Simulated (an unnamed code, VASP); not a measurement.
# SnO2 (Cassiterite): VASP beside the unnamed code

One calculation is typed for both programs; each brings its own data sets and cutoff. How far apart do they land?

Method: plane waves, with VASP 6.6.1 beside it; single point at PBEsol and zone-centre phonons at PBEsol with D3(BJ), in the unnamed code.

### Step 1. The starting structure

Symmetry: P4_2/mnm, No. 136, tetragonal system. The conventional cell has a = 4.738 Å, b = 4.738 Å, c = 3.187 Å, α = 90.00°, β = 90.00°, γ = 90.00°. Sn has 6 O at 2.05 to 2.06 Å nearest. O has 3 Sn at 2.05 to 2.06 Å nearest. Farther neighbours and most contacts between anions are not listed.

### Step 2. VASP: single point, PBEsol

A single point gives forces, pressure and levels at one fixed geometry, so differences don't come from the geometry; what else differs is listed under the comparison.

Lines of VASP's logs that name or quote its potential files are left out.

INCAR reads:

```
SYSTEM = SnO2
PREC = Accurate
ENCUT = 520
EDIFF = 1E-05
NELM = 100
ISMEAR = 0
SIGMA = 0.05
LREAL = .FALSE.
ALGO = Normal
GGA = PS
NBANDS = 32
LORBIT = 11
LWAVE = .FALSE.
LCHARG = .FALSE.
KPAR = 8
```

POSCAR reads:

```
SnO2
1.0
    4.7380000000      0.0000000000      0.0000000000
    0.0000000000      4.7380000000      0.0000000000
    0.0000000000      0.0000000000      3.1865000000
Sn O
2 4
Direct
    0.5000000000      0.5000000000      0.5000000000
    0.0000000000      0.0000000000      0.0000000000
    0.8071000000      0.1929000000      0.5000000000
    0.6929000000      0.6929000000      0.0000000000
    0.1929000000      0.8071000000      0.5000000000
    0.3071000000      0.3071000000      0.0000000000
```

KPOINTS reads:

```
Automatic mesh
0
Gamma
6 6 6
0 0 0
```

PAW data sets: Sn_d and O (PBE family, release 64).

Launch:

```
mpirun -np 8 vasp_std
```

Numbers of over 12 decimals in the logs are rounded to 6 here.

The program printed:

```text
[banner, memory and clock lines left out]
running    8 mpi-ranks, on    1 nodes
 distrk:  each k-point on    1 cores,    8 groups
 distr:  one band on    1 cores,    1 groups

 POSCAR found type information on POSCAR SnO
 POSCAR found :  2 types and       6 ions
|                                                                             |
|           W    W    AA    RRRRR   N    N  II  N    N   GGGG   !!!           |
|           W    W   A  A   R    R  NN   N  II  NN   N  G    G  !!!           |
|           W    W  A    A  R    R  N N  N  II  N N  N  G       !!!           |
|           W WW W  AAAAAA  RRRRR   N  N N  II  N  N N  G  GGG   !            |
|           WW  WW  A    A  R   R   N   NN  II  N   NN  G    G                |
|           W    W  A    A  R    R  N    N  II  N    N   GGGG   !!!           |
|                                                                             |
|     For optimal performance we recommend to set                             |
|       NCORE = 2 up to number-of-cores-per-socket                            |
|     NCORE specifies how many cores store one orbital (NPAR=cpu/NCORE).      |
|     This setting can greatly improve the performance of VASP for DFT.       |
|     The default, NCORE=1 might be grossly inefficient on modern             |
|     multi-core architectures or massively parallel machines. Do your        |
|     Unfortunately you need to use the default for GW and RPA                |
|     calculations (for HF NCORE is supported but not extensively tested      |
|     yet).                                                                   |
|                                                                             |

|                                                                             |
|               ----> ADVICE to this user running VASP <----                  |
|                                                                             |
|     You enforced a specific xc type in the INCAR file but a different       |
|     [... a line on the potential file left out ...]
|     I HOPE YOU KNOW WHAT YOU ARE DOING!                                     |
|                                                                             |

 LDA part: xc-table for (Slater+PW92), standard interpolation
 POSCAR, INCAR and KPOINTS ok, starting setup
 FFT: planning ... GRIDC
 FFT: planning ... GRID_SOFT
 FFT: planning ... GRID
 WAVECAR not read
 entering main loop
       N       E                     dE             d eps       ncg     rms          rms(c)
DAV:   1     0.627621791483E+03    0.62762E+03   -0.26251E+04  2824   0.255E+03
DAV:   2     0.493412879089E+02   -0.57828E+03   -0.55452E+03  2856   0.671E+02
DAV:   3    -0.407301941017E+02   -0.90071E+02   -0.88865E+02  2976   0.219E+02
DAV:   4    -0.450164974609E+02   -0.42863E+01   -0.42704E+01  3048   0.527E+01
DAV:   5    -0.451529865862E+02   -0.13649E+00   -0.13642E+00  3344   0.948E+00    0.151E+01
DAV:   6    -0.396154470787E+02    0.55375E+01   -0.19570E+01  4032   0.669E+01    0.598E+00
DAV:   7    -0.396860483191E+02   -0.70601E-01   -0.18981E+00  2944   0.789E+00    0.322E+00
DAV:   8    -0.396433435945E+02    0.42705E-01   -0.23711E-01  3656   0.479E+00    0.705E-01
DAV:   9    -0.396305489769E+02    0.12795E-01   -0.58771E-02  4096   0.376E+00    0.132E-01
DAV:  10    -0.396309520411E+02   -0.40306E-03   -0.41918E-03  3504   0.572E-01    0.445E-02
DAV:  11    -0.396310114240E+02   -0.59383E-04   -0.18603E-04  3848   0.120E-01    0.166E-02
DAV:  12    -0.396310139497E+02   -0.25258E-05   -0.14260E-05  2080   0.290E-02
   1 F= -.39631014E+02 E0= -.39631014E+02  d E =-.176463E-11
```

Parts of OUTCAR (step 2):

```text
ion  position               nearest neighbor table
   1  0.500  0.500  0.500-   4 2.05   6 2.05   4 2.05   6 2.05   5 2.06   3 2.06   2 3.71   2 3.71
                             2 3.71   2 3.71   2 3.71   2 3.71   2 3.71   2 3.71
   2  0.000  0.000  0.000-   3 2.05   5 2.05   3 2.05   5 2.05   4 2.06   6 2.06   1 3.71   1 3.71
                             1 3.71   1 3.71   1 3.71   1 3.71   1 3.71   1 3.71
   3  0.807  0.193  0.500-   2 2.05   2 2.05   1 2.06
   4  0.693  0.693  0.000-   1 2.05   1 2.05   2 2.06
   5  0.193  0.807  0.500-   2 2.05   2 2.05   1 2.06
   6  0.307  0.307  0.000-   1 2.05   1 2.05   2 2.06

  LATTYP: Found a simple tetragonal cell.
 ALAT       =     4.7380000000
 C/A-ratio  =     0.6725411566

 Subroutine GETGRP returns: Found 16 space group operations
 (whereof  8 operations were pure point group operations)

The static configuration has the point symmetry D_2h.
 The point group associated with its full space group is D_4h.

 Found     40 irreducible k-points:

   k-points           NKPTS =     40   k-points in BZ     NKDIM =     40   number of bands    NBANDS=     32

   dimension x,y,z NGX =    36 NGY =   36 NGZ =   24
   dimension x,y,z NGXF=    72 NGYF=   72 NGZF=   48

   ENCUT  =  520.0 eV  38.22 Ry    6.18 a.u.   8.81  8.81  5.92*2*pi/ulx,y,z

   NELECT =      52.0000    total number of electrons

 k-points in reciprocal lattice and weights: Automatic mesh
   0.00000000  0.00000000  0.00000000       0.005
   0.16666667  0.00000000  0.00000000       0.019
   0.33333333  0.00000000  0.00000000       0.019
   0.50000000  0.00000000  0.00000000       0.009
   0.16666667  0.16666667  0.00000000       0.019
   0.33333333  0.16666667  0.00000000       0.037
   0.50000000  0.16666667  0.00000000       0.019
   0.33333333  0.33333333  0.00000000       0.019
   0.50000000  0.33333333  0.00000000       0.019
[...]
0.50000000  0.33333333  0.50000000       0.019
   0.50000000  0.50000000  0.50000000       0.005

 average (electrostatic) potential at core
       1 -99.1014       2 -99.1014       3 -67.8187       4 -67.8187       5 -67.8187
       6 -67.8187

 E-fermi :   6.2402

 k-point     1 :       0.0000    0.0000    0.0000
  band No.  band energies     occupation
    ...
     22       4.7676      2.00000
     23       4.7676      2.00000
     24       5.2278      2.00000
     25       5.2278      2.00000
     26       6.0274      2.00000
     27       7.1940      0.00000
     28      12.0429      0.00000
     29      12.1894      0.00000
     30      12.1894      0.00000
     31      16.2682      0.00000
    ...

 k-point     2 :       0.1667    0.0000    0.0000
  band No.  band energies     occupation
    ...
     22       4.6695      2.00000
     23       4.7742      2.00000
     24       4.7892      2.00000
     25       5.2464      2.00000
     26       5.8836      2.00000
     27       7.8950      0.00000
     28      11.8136      0.00000
     29      12.3030      0.00000
     30      12.4444      0.00000
     31      16.5410      0.00000
    ...

 k-point     3 :       0.3333    0.0000    0.0000
  band No.  band energies     occupation
    ...
     22       4.3587      2.00000
     23       4.7908      2.00000
     24       4.8112      2.00000
     25       5.2942      2.00000
     26       5.5713      2.00000
     27       9.1494      0.00000
     28      11.2994      0.00000
     29      12.6410      0.00000
     30      12.8116      0.00000
     31      16.8452      0.00000
    ...

  Total        2.0403867      2.0403867      3.0712621      0.0000000      0.0000000      0.0000000
  in kB       45.7002981     45.7002981     68.7897018      0.0000000      0.0000000      0.0000000
  external PRESSURE =      53.3967660 kB  Pullay stress =       0.0000000 kB

  energy-cutoff  :      520.00
  volume of cell :       71.53
      direct lattice vectors                 reciprocal lattice vectors
     4.738000000  0.000000000  0.000000000     0.211059519  0.000000000  0.000000000
     0.000000000  4.738000000  0.000000000     0.000000000  0.211059519  0.000000000
     0.000000000  0.000000000  3.186500000     0.000000000  0.000000000  0.313823945

 POSITION                                       TOTAL-FORCE (eV/Angst)
 -----------------------------------------------------------------------------------
      2.36900      2.36900      1.59325        -0.000000      0.000000      0.000000
      0.00000      0.00000      0.00000        -0.000000      0.000000      0.000000
      3.82404      0.91396      1.59325        -0.160325      0.160325     -0.000000
      3.28296      3.28296      0.00000         0.160325      0.160325     -0.000000
      0.91396      3.82404      1.59325         0.160325     -0.160325      0.000000
      1.45504      1.45504      0.00000        -0.160325     -0.160325      0.000000
 -----------------------------------------------------------------------------------
    total drift:                               -0.000000      0.000000      0.000000

  FREE ENERGIE OF THE ION-ELECTRON SYSTEM (eV)
  ---------------------------------------------------
  free  energy   TOTEN  =       -39.6310139497 eV

  energy  without entropy=      -39.6310139497  energy(sigma->0) =      -39.63101395

 total charge
# of ion       s       p       d       tot
------------------------------------------
    1        0.885   1.118  10.394  12.397
    2        0.885   1.118  10.394  12.397
    3        1.556   3.498   0.000   5.054
    4        1.556   3.498   0.000   5.054
    5        1.556   3.498   0.000   5.054
    6        1.556   3.498   0.000   5.054
--------------------------------------------------
tot          7.993  16.226  20.788  45.008

[... 3 further parts left out ...]
```

The run ends at a pressure of 5.34 GPa, with forces up to 0.23 eV/Å.

### Step 3. The unnamed code: single point, PBEsol

The unnamed code runs on its default PAW (the set named soft_2) files.

The same cell, functional, mesh and smearing now go to the unnamed code, which takes its cutoff from its data sets.

input.yaml reads:

```yaml
crystal:
  lattice:
    - [4.738, 0.0, 0.0]
    - [0.0, 4.738, 0.0]
    - [0.0, 0.0, 3.1865]
  atoms:
    - { symbol: Sn, position: [0.5, 0.5, 0.5] }
    - { symbol: Sn, position: [0.0, 0.0, 0.0] }
    - { symbol: O, position: [0.8071, 0.1929, 0.5] }
    - { symbol: O, position: [0.6929, 0.6929, 0.0] }
    - { symbol: O, position: [0.1929, 0.8071, 0.5] }
    - { symbol: O, position: [0.3071, 0.3071, 0.0] }
hamiltonian:
  xc: pbesol
  pseudopotentials: { kind: paw }
kpoints:
  mp_grid: { grid: [6, 6, 6] }
scf:
  occupations: { method: gaussian, width: 0.05 }
  n_extra_bands: 5
output:
  forces: true
  stress: true
  eigenvalues: true
  write_density: true
  write_potential: true
  elf: true
  volumetric_format: npy
```

Launch:

```
dft run input.yaml --threads 4 --pin off --max-ram 9216MiB --backend cpu --events-out ev --progress --plain --runs-dir out
```

The program printed:

```text
scf.n_extra_bands = 5 over 26 filled bands (N_el = 52.0): the run solves 31 bands
Engine: dft, aarch64-unknown-linux-gnu
Pseudopotentials: kind: paw
Pseudopotential: Sn, paw, valence charge 14, recommended cutoff 420 eV (normal), Sn.paw
Pseudopotential: O, paw, valence charge 6, recommended cutoff 420 eV (normal), O.paw
Functional definition: PBEsol
  exchange = pbesol_x
  correlation = pbesol_c
Crystal: 6 atoms, lattice volume = 71.533 Å³
Basis set: ecut = 420 eV, 1411 PW (Γ), exchange–correlation on 64×64×48 points (8 copies of the dense FFT grid, shifted against one another)
Bands: 31, of which v1, the nominal top of the filled ones, is band 26 counted from 1 (25 counted from 0)
Symmetry: 16 space group operations
Space group: P42/mnm (ITA 136), of the structure as read, at distance tolerance 4.2e-5 Å
k-points: 40 of 216
Non-local potential: Sn, projectors of the file, l = 0: 2, l = 1: 2, l = 2: 2, l = 3: 2
Non-local potential: O, projectors of the file, l = 0: 2, l = 1: 2, l = 2: 1
PAW form: soft (Blöchl's): semilocal exchange-correlation on the pseudo side does not see the compensation charge
PAW frozen core: Sn, regenerated for the run's functional, and the local potential with it (the file was generated under x = pbe(κ = 0.804, μ = 0.219515), c = pbe(β = 0.066725))
PAW frozen core: O, regenerated for the run's functional, and the local potential with it (the file was generated under x = pbe(κ = 0.804, μ = 0.219515), c = pbe(β = 0.066725))
PAW one-centre angular grid: Sn, 590 points (default); XC on 64 Gauss nodes
PAW one-centre angular grid: O, 110 points (default); XC on 64 Gauss nodes
Initial density: superposition of atomic densities (neutral atoms: chi_scale 0, normalization atom), corrected by the library's trained network
Initial wavefunctions: pseudopotential atomic-orbital guess
Functional: x = pbesol(κ = 0.804, μ = 0.123457), c = pbesol(β = 0.046)
SCF iter   1: F=—  HF=-14143.083754 eV  |F-HF|=—  |Δ(HF+E_count)|=         —  Δρ=1.60e-2  dr2=1.45e-1  ethr=1.77e-3  ⟨swp⟩=6.1  Hψ=5464  notcnv=0
preconditioner: auto → Resta (q_TF=auto, 2.587 Å⁻¹)  ε∞=3.8  [insulator: Δε(μ)=1.045 eV  Ē_g=19.011 eV  σ=0.050 eV  W_gap=1.00  n_scr=18 (ndim 8)  ℏωp=31.7 eV  f_vac=0.027  D(μ)=0.00/eV (n_scr^D=0)  ε∞_Penn≈3.8]
SCF iter   2: F=—  HF=-14143.042758 eV  |F-HF|=—  |Δ(HF+E_count)|=   4.10e-2  Δρ=2.50e-3  dr2=2.17e-3  ethr=2.78e-4  ⟨swp⟩=2.0  Hψ=2110  notcnv=0  defer=40
SCF iter   3: F=—  HF=-14143.042657 eV  |F-HF|=—  |Δ(HF+E_count)|=   1.01e-4  Δρ=1.23e-3  dr2=6.04e-4  ethr=4.17e-6  ⟨swp⟩=2.0  Hψ=1851  notcnv=0  defer=40
SCF iter   4: F=—  HF=-14143.042704 eV  |F-HF|=—  |Δ(HF+E_count)|=   4.70e-5  Δρ=2.68e-4  dr2=5.40e-5  ethr=1.16e-6  ⟨swp⟩=2.0  Hψ=1801  notcnv=0  defer=40
SCF iter   5: F=—  HF=-14143.042651 eV  |F-HF|=—  |Δ(HF+E_count)|=   5.28e-5  Δρ=5.44e-5  dr2=1.70e-6  ethr=1.04e-7  ⟨swp⟩=2.0  Hψ=1641  notcnv=0  defer=40
SCF iter   6: F=-14143.042653 eV  HF=-14143.042653 eV  |F-HF|=6.08e-9  |Δ(HF+E_count)|=   1.68e-6  Δρ=7.11e-6  dr2=3.91e-8  ethr=1.92e-10  ⟨swp⟩=14.4  Hψ=10378  notcnv=0
SCF 1 converged in 6 iterations: F = -14143.042653 eV  dr2 = 3.91e-8
  greatest PAW one-centre occupation: 0.997 electrons in one spin orbital (limit 2), on the Sn atom at site 0 (counted from 0), in its partial waves of l = 2
SCF converged after 6 iterations
Free energy (F): -14143.042653 eV
Harris-Foulkes:  -14143.042653 eV  (|F-HF|=6.08e-9)
Internal energy: -14143.042653 eV  (E = F + TS)
E sigma→0 (E₀):  -14143.042653 eV
Fermi energy:    9.988506 eV
--- Per-component energies (eV) ---
  E_band       = -120.440608
  E_kinetic    = 1082.466970
  E_local      = -2858.521873  (includes V_loc(G=0)·N_el)
  E_nonlocal   = 139.462056
  E_hartree    = 1484.075876
  E_xc         = -1044.358377
  E_vxc        = -562.624341  (∫ρ·V_xc dr)
  E_paw        = -8764.036329  (= ΣΔE_a)
  E_vpaw       = -889.395152  (= ΣTr[D̂ρ^β])
  E_aug_tail   = 0.009971  (compensation charges beyond the density's cutoff)
  E_ewald      = -4182.851779
  E_core_change = 0.710831  (= ΣΔE_core)
  E_smearing   = -0.000000  (= −TS)
  E_closure    = 0.000000  (closes the sum)
  Σ components = -14143.042653   (vs F -14143.042653, Δ=0.00e0)
--- Forces (eV/Å), atoms counted from 1 ---
  atom   1  Sn    -0.00000000    -0.00000000    -0.00000000
  atom   2  Sn     0.00000000    -0.00000000     0.00000000
  atom   3  O     -0.14868594     0.14868594     0.00000000
  atom   4  O      0.14868594     0.14868594    -0.00000000
  atom   5  O      0.14868594    -0.14868594    -0.00000000
  atom   6  O     -0.14868594    -0.14868594     0.00000000
  max |Σ_I F_I| component: 8.33e-17 eV/Å
--- Stress (GPa, compression-positive) ---
        4.047256       0.000000       0.000000
        0.000000       4.047256       0.000000
        0.000000       0.000000       5.987774
  P = ⅓ Tr σ = 4.6941 GPa (46.941 kbar)
--- Band table (eV; the first three rows and the last of 40) ---
  k-point 0: bands = [... 22 lower, 8.1556, 8.6090, 8.6090, 9.3978, 10.5793, 15.4375, 15.5883, 15.5883, ... 1 higher]
  k-point 1: bands = [... 22 lower, 7.2174, 8.6313, 8.6313, 9.1629, 12.0901, 15.9583, 16.6856, 16.6856, ... 1 higher]
  k-point 2: bands = [... 22 lower, 6.9423, 8.3934, 8.3934, 8.5315, 14.1539, 16.2794, 18.0748, 18.6788, ... 1 higher]
  k-point 39: bands = [... 22 lower, 8.4109, 8.4109, 8.5529, 8.5529, 14.2209, 14.2209, 18.1038, 18.1038, ... 1 higher]
```

It took 1.5 s on 4 threads of Arm Neoverse V2, shared host; peak memory 0.39 GiB; 5.3 s of CPU time.

The run ends at a pressure of 4.69 GPa, with forces up to 0.21 eV/Å.

### Step 4. Comparison

Known differences besides the potentials themselves: the cutoff is 420 eV in the unnamed code and 520 eV in VASP; the unnamed code makes its cores anew for this functional, VASP keeps those of its PBE data sets; VASP leaves aspherical gradient terms in its spheres out (LASPH is not set), the unnamed code keeps them. Total energies have different zeros and are not compared.

The two programs side by side:

```csv
quantity,unnamed code,VASP,difference
pressure (GPa),4.69,5.34,-0.65
pressure without the unnamed code's Pulay correction (GPa),3.80,5.34,-1.54
gap on the k mesh (eV),1.182,1.167,+0.015
```

Forces (eV/Å; atoms numbered as in POSCAR):

```csv
atom,"unnamed code x, y, z","VASP x, y, z"
Sn1,"0.000, 0.000, 0.000","0.000, 0.000, 0.000"
Sn2,"0.000, 0.000, 0.000","0.000, 0.000, 0.000"
O3,"-0.149, 0.149, 0.000","-0.160, 0.160, 0.000"
O4,"0.149, 0.149, 0.000","0.160, 0.160, 0.000"
O5,"0.149, -0.149, 0.000","0.160, -0.160, 0.000"
O6,"-0.149, -0.149, 0.000","-0.160, -0.160, 0.000"
```

The forces differ by 7.8 meV/Å r.m.s., which is 7.3 % of the r.m.s. force of 0.11 eV/Å (both taken over all components). A gap on the mesh is an upper bound, since the band edges may lie between its points. The unnamed code's pressure holds a Pulay correction of 0.90 GPa; VASP's holds none.

(Part 1 of 2 ends here.)

[Lines on the potential files, build, host, timing and source positions are cut from VASP's logs without a mark.]

[Logs are printed without paths, hosts, clocks, repeated set-up lines and the standing remarks that a program may print on its own settings, such as how far it seeks lower states.]

[Hosts, paths, dates, database ids (printed as entryN), source tags and the programs' standing remarks are cut or masked in the printed files.]
